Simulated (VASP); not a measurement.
# MoW3S8 in VASP: notebook

Runs on MoW3S8. Level: PBE. Tasks: single point.

Everything below comes from runs of VASP 6.6.1. Logs are shortened: lines on timing, memory, paths and dates and some standing lists are left out, and cuts for length are marked.

## (1) The cell of the first run

Symmetry: Pmm2, No. 25, orthorhombic system. Conventional cell: a = 6.375 Å, b = 7.815 Å, c = 5.522 Å, α = 90.00°, β = 90.00°, γ = 90.00°. Mo (site symmetry mm2) has 6 S at 2.42 Å and 6 W at 3.19 Å within 3.2 Å. Within 3.2 Å of W (site symmetry m) lie 6 S at 2.42 Å and 4 W at 3.18 to 3.20 Å and 2 Mo at 3.19 Å. Within 3.2 Å of W (site symmetry mm2) lie 6 S at 2.42 Å and 4 W at 3.18 to 3.20 Å and 2 Mo at 3.19 Å. Within 3.2 Å of S (site symmetry m) lie 2 W at 2.42 Å and 1 Mo at 2.42 Å and 7 S at 3.14 to 3.19 Å. S (site symmetry 1) has 2 W at 2.42 Å and 1 Mo at 2.42 Å and 7 S at 3.14 to 3.19 Å within 3.2 Å. Within 3.2 Å of S (site symmetry m) lie 3 W at 2.42 Å and 7 S at 3.14 to 3.19 Å.

## (2) Single point, PBE

Contents of INCAR:

```
SYSTEM = MoW3S8
ALGO     = Normal         ! electronic algorithm
EDIFF    = 1E-6           ! SCF threshold, eV
ENCUT    = 500            ! plane-wave cutoff, eV
GGA      = PE             ! functional
GGA_COMPAT= .FALSE.      
ISIF     = 2              ! what is computed and relaxed
ISMEAR   = 0              ! smearing method
LASPH    = .TRUE.         ! aspherical terms in the spheres
LCHARG   = .FALSE.        ! write CHGCAR
LREAL    = .FALSE.        ! projectors in reciprocal space
LWAVE    = .FALSE.        ! write WAVECAR
NBANDS   = 64             ! bands
NELM     = 120            ! most SCF steps
PREC     = Accurate       ! precision mode
SIGMA    = 0.1            ! smearing width, eV
```

Contents of KPOINTS:

```
k-points
0
G
  4 2 2
  0 0 0
```

Contents of POSCAR:

```
MoW3S8
1.0
    0.0000000000      0.0000000000      5.5217933661
    6.3753880529      0.0000000000      0.0000000000
    0.0000000000      7.8150461571      0.0000000000
Mo W S
1 3 8
Direct
    0.3338758796      0.0000000000      0.0000000000
    0.8338497432      0.7502667174      0.0000000000
    0.8338497432      0.2497332826      0.0000000000
    0.3316692599      0.5000000000      1.0000000000
    0.6676772205      0.0000000000      0.7992816134
    0.1665512028      0.2500135050      0.7992647086
    0.6659314009      0.5000000000      0.7993601972
    0.1665512028      0.7499864950      0.7992647086
    0.6676772205      0.0000000000      0.2007183866
    0.1665512028      0.2500135050      0.2007352914
    0.6659314009      0.5000000000      0.2006398028
    0.1665512028      0.7499864950      0.2007352914
```

Potentials or basis: VASP PAW PBE potentials, release 64 (Mo_sv, W_sv, S).

Command:

```bash
> cat potpaw_PBE.64/Mo_sv/POTCAR potpaw_PBE.64/W_sv/POTCAR potpaw_PBE.64/S/POTCAR > POTCAR
> mpirun -np 1 vasp_std > vasp.out
```

OUTCAR:

```text
SYSTEM = MoW3S8
   EDIFF = 1E-6
   ENCUT = 500
   GGA = PE
   ISIF = 2
   ISMEAR = 0
   LASPH = .TRUE.
   LREAL = .FALSE.
   NELM = 120
   PREC = Accurate

 ion  position               nearest neighbor table
   1  0.334  0.000  0.000-   6 2.42   8 2.42  10 2.42  12 2.42   5 2.42   9 2.42   2 3.19   3 3.19
                             2 3.19   3 3.19   4 3.19   4 3.19
   2  0.834  0.750  0.000-   8 2.42  12 2.42   9 2.42   5 2.42  11 2.42   7 2.42   4 3.18   3 3.18
                             1 3.19   1 3.19   3 3.19   4 3.20
   3  0.834  0.250  0.000-   6 2.42  10 2.42   9 2.42   5 2.42   7 2.42  11 2.42   4 3.18   2 3.18
                             1 3.19   1 3.19   2 3.19   4 3.20
   4  0.332  0.500  0.000-   6 2.42   8 2.42  10 2.42  12 2.42  11 2.42   7 2.42   2 3.18   3 3.18
                             1 3.19   1 3.19   2 3.20   3 3.20
   5  0.668  0.000  0.799-   2 2.42   3 2.42   1 2.42
   6  0.167  0.250  0.799-   4 2.42   3 2.42   1 2.42
   7  0.666  0.500  0.799-   2 2.42   3 2.42   4 2.42
   8  0.167  0.750  0.799-   4 2.42   2 2.42   1 2.42
   9  0.668  0.000  0.201-   2 2.42   3 2.42   1 2.42
  10  0.167  0.250  0.201-   4 2.42   3 2.42   1 2.42
  11  0.666  0.500  0.201-   2 2.42   3 2.42   4 2.42
  12  0.167  0.750  0.201-   4 2.42   2 2.42   1 2.42

  LATTYP: Found a simple orthorhombic cell.
 ALAT       =     5.5217933661
 B/A-ratio  =     1.1545864958
 C/A-ratio  =     1.4153094183

  Lattice vectors:

 A1 = (   0.0000000000,   0.0000000000,   5.5217933661)
 A2 = (   6.3753880529,   0.0000000000,   0.0000000000)
 A3 = (   0.0000000000,   7.8150461571,   0.0000000000)

Analysis of symmetry for initial positions (statically):
=====================================================================
 Subroutine PRICEL returns:
 Original cell was already a primitive cell.

 Routine SETGRP: Setting up the symmetry group for a
 simple orthorhombic supercell.

 Subroutine GETGRP returns: Found  4 space group operations
 (whereof  4 operations were pure point group operations)
 out of a pool of  8 trial point group operations.

The static configuration has the point symmetry C_2v.

Analysis of symmetry for dynamics (positions and initial velocities):
=====================================================================
 Subroutine PRICEL returns:
 Original cell was already a primitive cell.

 Routine SETGRP: Setting up the symmetry group for a
 simple orthorhombic supercell.

 Subroutine GETGRP returns: Found  4 space group operations
 (whereof  4 operations were pure point group operations)
 out of a pool of  8 trial point group operations.

The dynamic configuration has the point symmetry C_2v.

 Subroutine INISYM returns: Found  4 space group operations
 (whereof  4 operations are pure point group operations),
 and found     1 'primitive' translations

----------------------------------------------------------------------------------------

                                     Primitive cell

  volume of cell :     275.1176

  direct lattice vectors                    reciprocal lattice vectors
     0.000000000  0.000000000  5.521793366     0.000000000  0.000000000  0.181100583
     6.375388053  0.000000000  0.000000000     0.156853197  0.000000000  0.000000000
     0.000000000  7.815046157  0.000000000     0.000000000  0.127958297  0.000000000

  length of vectors
     5.521793366  6.375388053  7.815046157     0.181100583  0.156853197  0.127958297

  position of ions in fractional coordinates (direct lattice)
     0.333875880  0.000000000  0.000000000
     0.833849743  0.750266717  0.000000000
     0.833849743  0.249733283  0.000000000
     0.331669260  0.500000000  0.000000000
     0.667677221  0.000000000  0.799281613
     0.166551203  0.250013505  0.799264709
     0.665931401  0.500000000  0.799360197
     0.166551203  0.749986495  0.799264709
     0.667677221  0.000000000  0.200718387
     0.166551203  0.250013505  0.200735291
     0.665931401  0.500000000  0.200639803
     0.166551203  0.749986495  0.200735291

  ion indices of the primitive-cell ions
   primitive index   ion index
                 1           1
                 2           2
                 3           3
                 4           4
                 5           5
                 6           6
                 7           7
                 8           8
                 9           9
                10          10
                11          11
                12          12

----------------------------------------------------------------------------------------

 KPOINTS: k-points

Automatic generation of k-mesh.
 Grid dimensions read from file:
 generate k-points for:    4    2    2

 Generating k-lattice:

  Cartesian coordinates                     Fractional coordinates (reciprocal lattice)
     0.000000000  0.000000000  0.045275146     0.250000000  0.000000000  0.000000000
     0.078426599  0.000000000  0.000000000     0.000000000  0.500000000  0.000000000
     0.000000000  0.063979149  0.000000000     0.000000000  0.000000000  0.500000000

  Length of vectors
     0.045275146  0.078426599  0.063979149

  Shift w.r.t. Gamma in fractional coordinates (k-lattice)
     0.000000000  0.000000000  0.000000000

 Subroutine IBZKPT returns following result:
 ===========================================

 Found     12 irreducible k-points:

 Following reciprocal coordinates:
            Coordinates               Weight
  0.000000  0.000000  0.000000      1.000000
  0.250000  0.000000  0.000000      2.000000
  0.500000  0.000000  0.000000      1.000000
  0.000000  0.500000  0.000000      1.000000
  0.250000  0.500000  0.000000      2.000000
  0.500000  0.500000  0.000000      1.000000
  0.000000  0.000000  0.500000      1.000000
  0.250000  0.000000  0.500000      2.000000
  0.500000  0.000000  0.500000      1.000000
  0.000000  0.500000  0.500000      1.000000
  0.250000  0.500000  0.500000      2.000000
  0.500000  0.500000  0.500000      1.000000
   k-points           NKPTS =     12   k-points in BZ     NKDIM =     12   number of bands    NBANDS=     64
   number of dos      NEDOS =    301   number of ions     NIONS =     12
   total plane-waves  NPLWV = 115200
   dimension x,y,z NGX =    40 NGY =   48 NGZ =   60
   dimension x,y,z NGXF=    80 NGYF=   96 NGZF=  120
   ions per type =               1   3   8
   NGX,Y,Z   is equivalent  to a cutoff of  12.04, 12.52, 12.76 a.u.
   NGXF,Y,Z  is equivalent  to a cutoff of  24.09, 25.03, 25.53 a.u.
 SYSTEM =  MoW3S8
   PREC   = accura    normal or accurate (medium, high low for compatibility)
   ISTART =      0    job   : 0-new  1-cont  2-samecut
   ICHARG =      2    charge: 1-file 2-atom 10-const
   ISPIN  =      1    spin polarized calculation?
   LNONCOLLINEAR =      F non collinear calculations
   LSORBIT =      F    spin-orbit coupling
   LASPH  =      T    aspherical Exc in radial PAW
   ENCUT  =  500.0 eV  36.75 Ry    6.06 a.u.  10.07 11.62 14.25*2*pi/ulx,y,z
   NELM   =    120;   NELMIN=  2; NELMDL= -5     # of ELM steps
   EDIFF  = 0.1E-05   stopping-criterion for ELM
   LREAL  =      F    real-space projection
   EDIFFG = 0.1E-04   stopping-criterion for IOM
   NSW    =      0    number of steps for IOM
   IBRION =     -1    ionic relax: 0-MD 1-quasi-New 2-CG
   NFREE  =      0    steps in history (QN), initial steepest desc. (CG)
   ISIF   =      2    stress and relaxation
   ISYM   =      2    0-nonsym 1-usesym 2-fastsym
   POTIM  = 0.5000    time-step for ionic-motion
   TEBEG  =    0.0;   TEEND  =   0.0 temperature during run
   PSTRESS=    0.0 pullay stress
   NELECT =     104.0000    total number of electrons
   NUPDOWN=      -1.0000    fix difference up-down
   EMIN   =  10.00;   EMAX   =-10.00  energy-range for DOS
   EFERMI =   0.00;   METHOD = LEGACY
   ISMEAR =     0;   SIGMA  =   0.10  broadening in eV -4-tet -1-fermi 0-gaus
   EFERMI_NEDOS =   21; number of points for ismear=-14 and -15
   IALGO  =     38    algorithm
   IMIX   =      4    mixing-type and parameters
     AMIX     =   0.40;   BMIX     =  1.00
     AMIX_MAG =   1.60;   BMIX_MAG =  1.00
  volume/ion in A,a.u.               =      22.93       154.72
  Fermi-wavevector in a.u.,A,eV,Ry     =   1.183713  2.236894 19.064171  1.401177
  Thomas-Fermi vector in A             =   2.319942
   LORBIT       =      0    0 simple, 1 ext, 2 COOP (PROOUT), +10 PAW based schemes
   GGA     = PE    functional components
   LHFCALC =     F    Hartree Fock is set to
   AEXX    =    0.0000 exact exchange contribution
   IVDW    =     0    specifies the selected vdW correction
   LEPSILON=     F    determine dielectric tensor
   LRPA    =     F    only Hartree local field effects (RPA)
 non-spin polarized calculation
 Gauss-broadening in eV      SIGMA  =   0.10
  energy-cutoff  :      500.00
  volume of cell :      275.12
 maximum number of plane-waves:      7024
   NGX = 21   NGY = 23   NGZ = 29

 number of electron     104.0000015 magnetization

 Free energy of the ion-electron system (eV)
  ---------------------------------------------------
  ext. energy  EPLUGINS =         0.00000000
  ---------------------------------------------------
  free energy    TOTEN  =       -92.98925378 eV

  energy without entropy =      -92.98925378  energy(sigma->0) =      -92.98925378

 E-fermi :   4.6365     XC(G=0):  -9.1134

 val. band max:        4.1315445817   @ k =   0.0000   0.0000   0.5000
 cond. band min:       5.8869399068   @ k =   0.5000   0.5000   0.0000
 fundamental gap:      1.7553953251
 Fermi energy:         4.6365457206

 k-point     1 :       0.0000    0.0000    0.0000
  band No.  band energies     occupation
      1     -70.0022      2.00000
      2     -69.9906      2.00000
      3     -69.9891      2.00000
      4     -56.8673      2.00000
      5     -34.3680      2.00000
      6     -34.3413      2.00000
[... 793 lines left out ...]
     63       7.2413      0.00000
     64       7.2695      0.00000

------------------------ aborting loop because EDIFF is reached ----------------------------------------

  FORCE on cell =-STRESS in cart. coord.  units (eV):
  Direction    XX          YY          ZZ          XY          YZ          ZX
  --------------------------------------------------------------------------------------
  -------------------------------------------------------------------------------------
  Total       -0.3487677     -0.3128728     -0.1359789      0.0000000      0.0000000      0.0000000
  in kB       -2.0310871     -1.8220492     -0.7918882      0.0000000      0.0000000      0.0000000
  external PRESSURE =      -1.5483415 kB  Pullay stress =       0.0000000 kB

 VOLUME and BASIS-vectors are now :
 -----------------------------------------------------------------------------
  energy-cutoff  :      500.00
  volume of cell :      275.12
      direct lattice vectors                 reciprocal lattice vectors
     0.000000000  0.000000000  5.521793366     0.000000000  0.000000000  0.181100583
     6.375388053  0.000000000  0.000000000     0.156853197  0.000000000  0.000000000
     0.000000000  7.815046157  0.000000000     0.000000000  0.127958297  0.000000000

 POSITION                                       TOTAL-FORCE (eV/Angst)
 -----------------------------------------------------------------------------------
      0.00000      0.00000      1.84359        -0.000000     -0.000000     -0.032710
      4.78324      0.00000      4.60435        -0.003790     -0.000000     -0.018195
      1.59215      0.00000      4.60435         0.003790     -0.000000     -0.018195
      3.18769      0.00000      1.83141        -0.000000     -0.000000     -0.022376
      0.00000      6.24642      3.68678        -0.000000      0.022097      0.002315
      1.59393      6.24629      0.91966        -0.001744      0.015983      0.013990
      3.18769      6.24704      3.67714        -0.000000      0.019428      0.015444
      4.78145      6.24629      0.91966         0.001744      0.015983      0.013990
      0.00000      1.56862      3.68678        -0.000000     -0.022097      0.002315
      1.59393      1.56876      0.91966        -0.001744     -0.015983      0.013990
      3.18769      1.56801      3.67714        -0.000000     -0.019428      0.015444
      4.78145      1.56876      0.91966         0.001744     -0.015983      0.013990
 -----------------------------------------------------------------------------------
    total drift:                                0.000000     -0.000006      0.000406

  FREE ENERGIE OF THE ION-ELECTRON SYSTEM (eV)
  ---------------------------------------------------
  free  energy   TOTEN  =       -92.9892537795 eV

  energy  without entropy=      -92.9892537795  energy(sigma->0) =      -92.98925378
```

Wall time 6.6 min (1 thread of Oxide Virtual Turin-like, shared host); peak memory 0.39 GiB.

What came out:

- Free energy: -92.9893 eV
- Pressure: -0.2 GPa
- Largest force: 0.033 eV/Å
- Band gap on the k mesh: 1.76 eV (least direct gap 2.07 eV)

Forces on the atoms (eV/Å):
```
Mo   0.000  0.000 -0.033
W   -0.004  0.000 -0.018
W    0.004  0.000 -0.018
W    0.000  0.000 -0.022
S    0.000  0.022  0.002
S   -0.002  0.016  0.014
S    0.000  0.019  0.015
S    0.002  0.016  0.014
S    0.000 -0.022  0.002
S   -0.002 -0.016  0.014
S    0.000 -0.019  0.015
S    0.002 -0.016  0.014
```

Levels at points of the mesh, in eV from the valence-band top:
```
           k point  band 50  band 51  band 52  band 53  band 54  band 55
(0.00, 0.00, 0.00)    -0.71    -0.68    -0.29     2.13     2.19     2.55
(0.50, 0.00, 0.00)    -0.96    -0.96    -0.95     1.93     2.06     2.20
(0.00, 0.50, 0.00)    -0.73    -0.29    -0.29     1.78     1.88     1.98
(0.50, 0.50, 0.00)    -1.01    -1.00    -0.98     1.76     1.92     1.96
(0.00, 0.00, 0.50)    -0.70    -0.66     0.00     2.24     2.31     2.56
(0.50, 0.00, 0.50)    -0.91    -0.90    -0.89     2.18     2.21     2.33
(0.00, 0.50, 0.50)    -0.66    -0.27    -0.27     1.80     1.97     2.12
(0.50, 0.50, 0.50)    -0.99    -0.98    -0.96     1.92     2.06     2.16
```

Caveat: the k points lie up to 0.49 Å⁻¹ apart; spin-orbit coupling is left out, which moves the levels of the heavy elements; this functional lacks dispersion, which binds layers or chains, so the pressure and a relaxed spacing across them are unreliable. A k mesh can miss the band edges.

(Continued in part 2 of 2.)
